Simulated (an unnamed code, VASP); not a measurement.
# Ba2TeSe in two plane-wave programs

One calculation is typed for both programs; each brings its own data sets and cutoff. How far apart do they land? The cell is invented: As first built, before any earlier steps moved the atoms (in the runner's words): it takes the TePb2Se structure with some of its atoms replaced by other elements, volume scaled by an estimate. It may not be a known or stable phase. The cell is taken from a series of VASP runs on this material, whose earlier steps may have relaxed, scaled or displaced it; both programs get it as it stands. Other levels of theory on this material are compared in a session of their own.

Calculated with the unnamed code; plane waves, with VASP 6.6.1 beside it; band structure at RPBE, spin-orbit coupling.

## (1) The structure

Symmetry: R-3m, No. 166, trigonal system. The conventional cell has a = 4.932 Å, b = 4.932 Å, c = 24.229 Å, α = 90.00°, β = 90.00°, γ = 120.00°. Nearest to Ba lie 3 Se at 3.43 Å and 3 Te at 3.56 Å. Nearest to Te lie 6 Ba at 3.56 Å. Se has 6 Ba at 3.43 Å nearest. As first built, before any earlier steps moved the atoms (in the runner's words): sites of the TePb2Se structure (space group 166) filled with other elements, volume scaled by an estimate. Farther neighbours and most contacts between anions are not listed.

## (2) VASP: band structure, RPBE, spin-orbit coupling

The same path points are solved in both programs, so levels can be compared one by one.

Lines of VASP's logs that name or quote its potential files are left out.

The input, INCAR:

```
SYSTEM = Ba2TeSe
PREC = Accurate
ENCUT = 400
EDIFF = 1E-06
NELM = 100
ISMEAR = 0
SIGMA = 0.05
LREAL = .FALSE.
ALGO = Normal
GGA = RP
LNONCOLLINEAR = .TRUE.
MAGMOM = 0 0 0 0 0 0 0 0 0 0 0 0
NBANDS = 44
GGA_COMPAT = .FALSE.
LASPH = .TRUE.
LSORBIT = .TRUE.
LORBIT = 11
LWAVE = .FALSE.
LCHARG = .FALSE.
KPAR = 2
```

The input, POSCAR:

```
Ba2TeSe
1.0
    2.4661263638      1.4238183138      8.0763280829
   -2.4661263638      1.4238183138      8.0763280829
    0.0000000000     -2.8476366275      8.0763280829
Ba Te Se
2 1 1
Direct
    0.7453535018      0.7453535018      0.7453535018
    0.2546464982      0.2546464982      0.2546464982
    0.5000000000      0.5000000000      0.5000000000
    0.0000000000      0.0000000000      0.0000000000
```

The input, KPOINTS:

```
Automatic mesh
0
Gamma
4 4 4
0 0 0
```

The input, KPOINTS_OPT:

```
Line mode
16
Line-mode
Reciprocal
  0.00000000   0.00000000   0.00000000 GAMMA
  0.50000000   0.00000000   0.00000000 L

  0.50000000   0.00000000   0.00000000 L
  0.50000000   0.18738668  -0.18738668 B1

  0.81261332   0.50000000   0.18738668 B
  0.50000000   0.50000000   0.50000000 Z

  0.50000000   0.50000000   0.50000000 Z
  0.00000000   0.00000000   0.00000000 GAMMA

  0.00000000   0.00000000   0.00000000 GAMMA
  0.34369334   0.00000000  -0.34369334 X

  0.65630666   0.34369334   0.00000000 Q
  0.50000000   0.50000000   0.00000000 F

  0.50000000   0.50000000   0.00000000 F
  0.65630666   0.65630666   0.18738668 P1

  0.65630666   0.65630666   0.18738668 P1
  0.50000000   0.50000000   0.50000000 Z

  0.50000000   0.00000000   0.00000000 L
  0.81261332   0.34369334   0.34369334 P
```

The projector-augmented-wave data sets are Ba_sv, Te and Se (PBE family, release 64).

Launch:

```bash
mpirun -np 2 vasp_ncl
```

Numbers of over 12 decimals in the logs are rounded to 6 here.

What it wrote:

```text
[banner, memory and clock lines left out]
running    2 mpi-ranks, on    1 nodes
 distrk:  each k-point on    1 cores,    2 groups
 distr:  one band on    1 cores,    1 groups

 POSCAR found type information on POSCAR BaTeSe
 POSCAR found :  3 types and       4 ions
|                                                                             |
|               ----> ADVICE to this user running VASP <----                  |
|                                                                             |
|     You enforced a specific xc type in the INCAR file but a different       |
|     [... a line on the potential file left out ...]
|     I HOPE YOU KNOW WHAT YOU ARE DOING!                                     |
|                                                                             |

 LDA part: xc-table for (Slater+PW92), standard interpolation
 POSCAR, INCAR and KPOINTS ok, starting setup
 FFT: planning ... GRIDC
 FFT: planning ... GRID_SOFT
 FFT: planning ... GRID
 WAVECAR not read
 entering main loop
       N       E                     dE             d eps       ncg     rms          rms(c)
DAV:   1     0.203373626264E+03    0.20337E+03   -0.11069E+04  1144   0.985E+02
DAV:   2    -0.190817653505E+01   -0.20528E+03   -0.19690E+03  1616   0.212E+02
DAV:   3    -0.173387154499E+02   -0.15431E+02   -0.15347E+02  1400   0.643E+01
DAV:   4    -0.178364365108E+02   -0.49772E+00   -0.49669E+00  1824   0.997E+00
DAV:   5    -0.178445467042E+02   -0.81102E-02   -0.81069E-02  1464   0.128E+00    0.577E+00
DAV:   6    -0.174097688140E+02    0.43478E+00   -0.94137E-01  1384   0.406E+00    0.382E+00
DAV:   7    -0.174402887022E+02   -0.30520E-01   -0.53823E-01  1564   0.294E+00    0.220E+00
DAV:   8    -0.174721966443E+02   -0.31908E-01   -0.34622E-02  1440   0.104E+00    0.906E-01
DAV:   9    -0.174871387428E+02   -0.14942E-01   -0.20219E-02  1468   0.779E-01    0.217E-01
DAV:  10    -0.174923411154E+02   -0.52024E-02   -0.45474E-03  1408   0.403E-01    0.111E-01
DAV:  11    -0.174941524123E+02   -0.18113E-02   -0.16135E-03  1508   0.196E-01    0.698E-02
DAV:  12    -0.174949803834E+02   -0.82797E-03   -0.12329E-03  1352   0.177E-01    0.278E-02
DAV:  13    -0.174950216982E+02   -0.41315E-04   -0.71501E-05  1676   0.350E-02    0.205E-02
DAV:  14    -0.174950454553E+02   -0.23757E-04   -0.73902E-05  1380   0.380E-02    0.819E-03
DAV:  15    -0.174950462395E+02   -0.78414E-06   -0.70722E-06  1252   0.109E-02
   1 F= -.17495046E+02 E0= -.17495046E+02  d E =-.572350E-19  mag=    -0.0000    -0.0000     0.0000
 Start KPOINTS_OPT (optional k-point list driver)
k-point batch [1-13\144]
       N       E                     dE             ncg
DAV:   1    -0.422434315390E+03   -0.32038E+04     1144
DAV:   2    -0.310823560459E+04   -0.26858E+04     1608
DAV:   3    -0.331812870994E+04   -0.20989E+03     1392
DAV:   4    -0.332551974898E+04   -0.73910E+01     1784
DAV:   5    -0.332565208416E+04   -0.13234E+00     1448
DAV:   6    -0.332565608828E+04   -0.40041E-02     1800
DAV:   7    -0.332565613834E+04   -0.50062E-04     1456
DAV:   8    -0.332565613987E+04   -0.15278E-05     1312
DAV:   9    -0.332565613993E+04   -0.61495E-07     1000
[...]
k-point batch [144-144\144]
       N       E                     dE             ncg
DAV:   1     0.810086243494E+04   -0.73916E+03       88
DAV:   2     0.790375276879E+04   -0.19711E+03      140
DAV:   3     0.789062706943E+04   -0.13126E+02      104
DAV:   4     0.789025278348E+04   -0.37429E+00      144
DAV:   5     0.789024958631E+04   -0.31972E-02      104
DAV:   6     0.789024943410E+04   -0.15220E-03      144
DAV:   7     0.789024943244E+04   -0.16681E-05      104
DAV:   8     0.789024943236E+04   -0.74423E-07       88
```

OUTCAR, selected parts (step 2):

```text
ion  position               nearest neighbor table
   1  0.745  0.745  0.745-   4 3.43   4 3.43   4 3.43   3 3.56   3 3.56   3 3.56
   2  0.255  0.255  0.255-   4 3.43   4 3.43   4 3.43   3 3.56   3 3.56   3 3.56
   3  0.500  0.500  0.500-   2 3.56   1 3.56   2 3.56   2 3.56   1 3.56   1 3.56
   4  0.000  0.000  0.000-   1 3.43   2 3.43   1 3.43   1 3.43   2 3.43   2 3.43

  LATTYP: Found a trigonal (rhomboedric) cell.
 ALAT       =     8.5636506897
 COS(alpha) =     0.8341395806

 Subroutine GETGRP returns: Found 12 space group operations
 (whereof 12 operations were pure point group operations)

The static configuration has the point symmetry D_3d.

 Found     13 irreducible k-points:

   k-points           NKPTS =     13   k-points in BZ     NKDIM =     13   number of bands    NBANDS=     44

   dimension x,y,z NGX =    56 NGY =   56 NGZ =   56
   dimension x,y,z NGXF=   112 NGYF=  112 NGZF=  112

   ENCUT  =  400.0 eV  29.40 Ry    5.42 a.u.  13.97 13.97 13.97*2*pi/ulx,y,z

   NELECT =      32.0000    total number of electrons

 k-points in reciprocal lattice and weights: Automatic mesh
   0.00000000  0.00000000  0.00000000       0.016
   0.25000000  0.00000000 -0.00000000       0.094
   0.50000000  0.00000000 -0.00000000       0.047
   0.25000000  0.25000000 -0.00000000       0.094
   0.50000000  0.25000000 -0.00000000       0.188
  -0.25000000  0.25000000  0.00000000       0.094
   0.50000000  0.50000000 -0.00000000       0.047
   0.25000000  0.25000000  0.25000000       0.031
   0.50000000  0.25000000  0.25000000       0.094
  -0.25000000  0.25000000  0.25000000       0.094
   0.50000000  0.50000000  0.25000000       0.094
  -0.25000000  0.50000000  0.25000000       0.094
   0.50000000  0.50000000  0.50000000       0.016

 average (electrostatic) potential at core
       1 -37.7927       2 -37.7927       3 -90.8845       4 -54.9396

 E-fermi :   2.1237

 k-point     1 :       0.0000    0.0000    0.0000
  band No.  band energies     occupation
    ...
     28       1.1178      1.00000
     29       1.7271      1.00000
     30       1.7271      1.00000
     31       1.8213      1.00000
     32       1.8213      1.00000
     33       4.3085      0.00000
     34       4.3085      0.00000
     35       4.7812      0.00000
     36       4.7812      0.00000
     37       4.7814      0.00000
    ...

 k-point     2 :       0.2500    0.0000   -0.0000
  band No.  band energies     occupation
    ...
     28       0.6970      1.00000
     29       1.0729      1.00000
     30       1.0729      1.00000
     31       1.4131      1.00000
     32       1.4131      1.00000
     33       4.4722      0.00000
     34       4.4722      0.00000
     35       5.1624      0.00000
     36       5.1624      0.00000
     37       5.4573      0.00000
    ...

 k-point     3 :       0.5000    0.0000   -0.0000
  band No.  band energies     occupation
    ...
     28       0.6957      1.00000
     29       0.6964      1.00000
     30       0.6964      1.00000
     31       1.1598      1.00000
     32       1.1598      1.00000
     33       4.4297      0.00000
     34       4.4297      0.00000
     35       4.6245      0.00000
     36       4.6245      0.00000
     37       6.3641      0.00000
    ...

  Total        0.0094312      0.0094311      0.0142756      0.0000000      0.0000000      0.0000000
  in kB        0.0888056      0.0888055      0.1344223      0.0000000      0.0000000      0.0000000
  external PRESSURE =       0.1040111 kB  Pullay stress =       0.0000000 kB

  energy-cutoff  :      400.00
  volume of cell :      170.15
      direct lattice vectors                 reciprocal lattice vectors
     2.466126364  1.423818314  8.076328083     0.202747113  0.117056134  0.041272882
    -2.466126364  1.423818314  8.076328083    -0.202747113  0.117056134  0.041272882
     0.000000000 -2.847636628  8.076328083     0.000000000 -0.234112267  0.041272882

 POSITION                                       TOTAL-FORCE (eV/Angst)
 -----------------------------------------------------------------------------------
      0.00000      0.00000     18.05916         0.000000      0.000000      0.008295
      0.00000      0.00000      6.16983         0.000000     -0.000000     -0.008295
      0.00000      0.00000     12.11449         0.000000     -0.000000     -0.000000
      0.00000      0.00000      0.00000        -0.000000     -0.000000      0.000000
 -----------------------------------------------------------------------------------
    total drift:                                0.000000      0.000000     -0.000000

  FREE ENERGIE OF THE ION-ELECTRON SYSTEM (eV)
  ---------------------------------------------------
  free  energy   TOTEN  =       -17.4950462395 eV

  energy  without entropy=      -17.4950462395  energy(sigma->0) =      -17.49504624

 Spin-Orbit-Coupling matrix elements
 Ion:    1  E_soc:     -0.3891148
 Ion:    2  E_soc:     -0.3891148
 Ion:    3  E_soc:     -0.1857892
 Ion:    4  E_soc:     -0.0386564

 total charge
# of ion       s       p       d       tot
------------------------------------------
    1        2.008   5.624   0.236   7.868
    2        2.008   5.624   0.236   7.868
    3        1.335   2.129   0.003   3.467
    4        1.432   2.421   0.002   3.855
--------------------------------------------------
tot          6.782  15.798   0.477  23.057

 magnetization (x)
# of ion       s       p       d       tot
------------------------------------------
    1        0.000   0.000  -0.000  -0.000
    2        0.000   0.000  -0.000  -0.000
    3        0.000   0.000  -0.000   0.000
    4        0.000  -0.000  -0.000  -0.000
--------------------------------------------------
tot          0.000  -0.000  -0.000  -0.000

 magnetization (y)
# of ion       s       p       d       tot
------------------------------------------
    1       -0.000   0.000   0.000  -0.000
    2        0.000  -0.000   0.000   0.000
    3        0.000   0.000   0.000   0.000
    4        0.000   0.000  -0.000   0.000
--------------------------------------------------
tot          0.000   0.000  -0.000   0.000

 magnetization (z)
# of ion       s       p       d       tot
------------------------------------------
    1        0.000   0.000   0.000   0.000
    2        0.000   0.000   0.000   0.000
    3        0.000   0.000   0.000   0.000
    4        0.000   0.000   0.000   0.000
--------------------------------------------------
tot          0.000   0.000   0.000   0.000

[... 3 further parts left out ...]
```

The run ends at a pressure of 0.01 GPa, with forces up to 0.0083 eV/Å.

(Continued in part 2 of 2.)

[Lines on the potential files, build, host, timing and source positions are cut from VASP's logs without a mark.]

[Logs are printed without paths, hosts, clocks, repeated set-up lines and the standing remarks that a program may print on its own settings, such as how far it seeks lower states.]

[Hosts, paths, dates, database ids (printed as entryN), source tags and the programs' standing remarks are cut or masked in the printed files.]
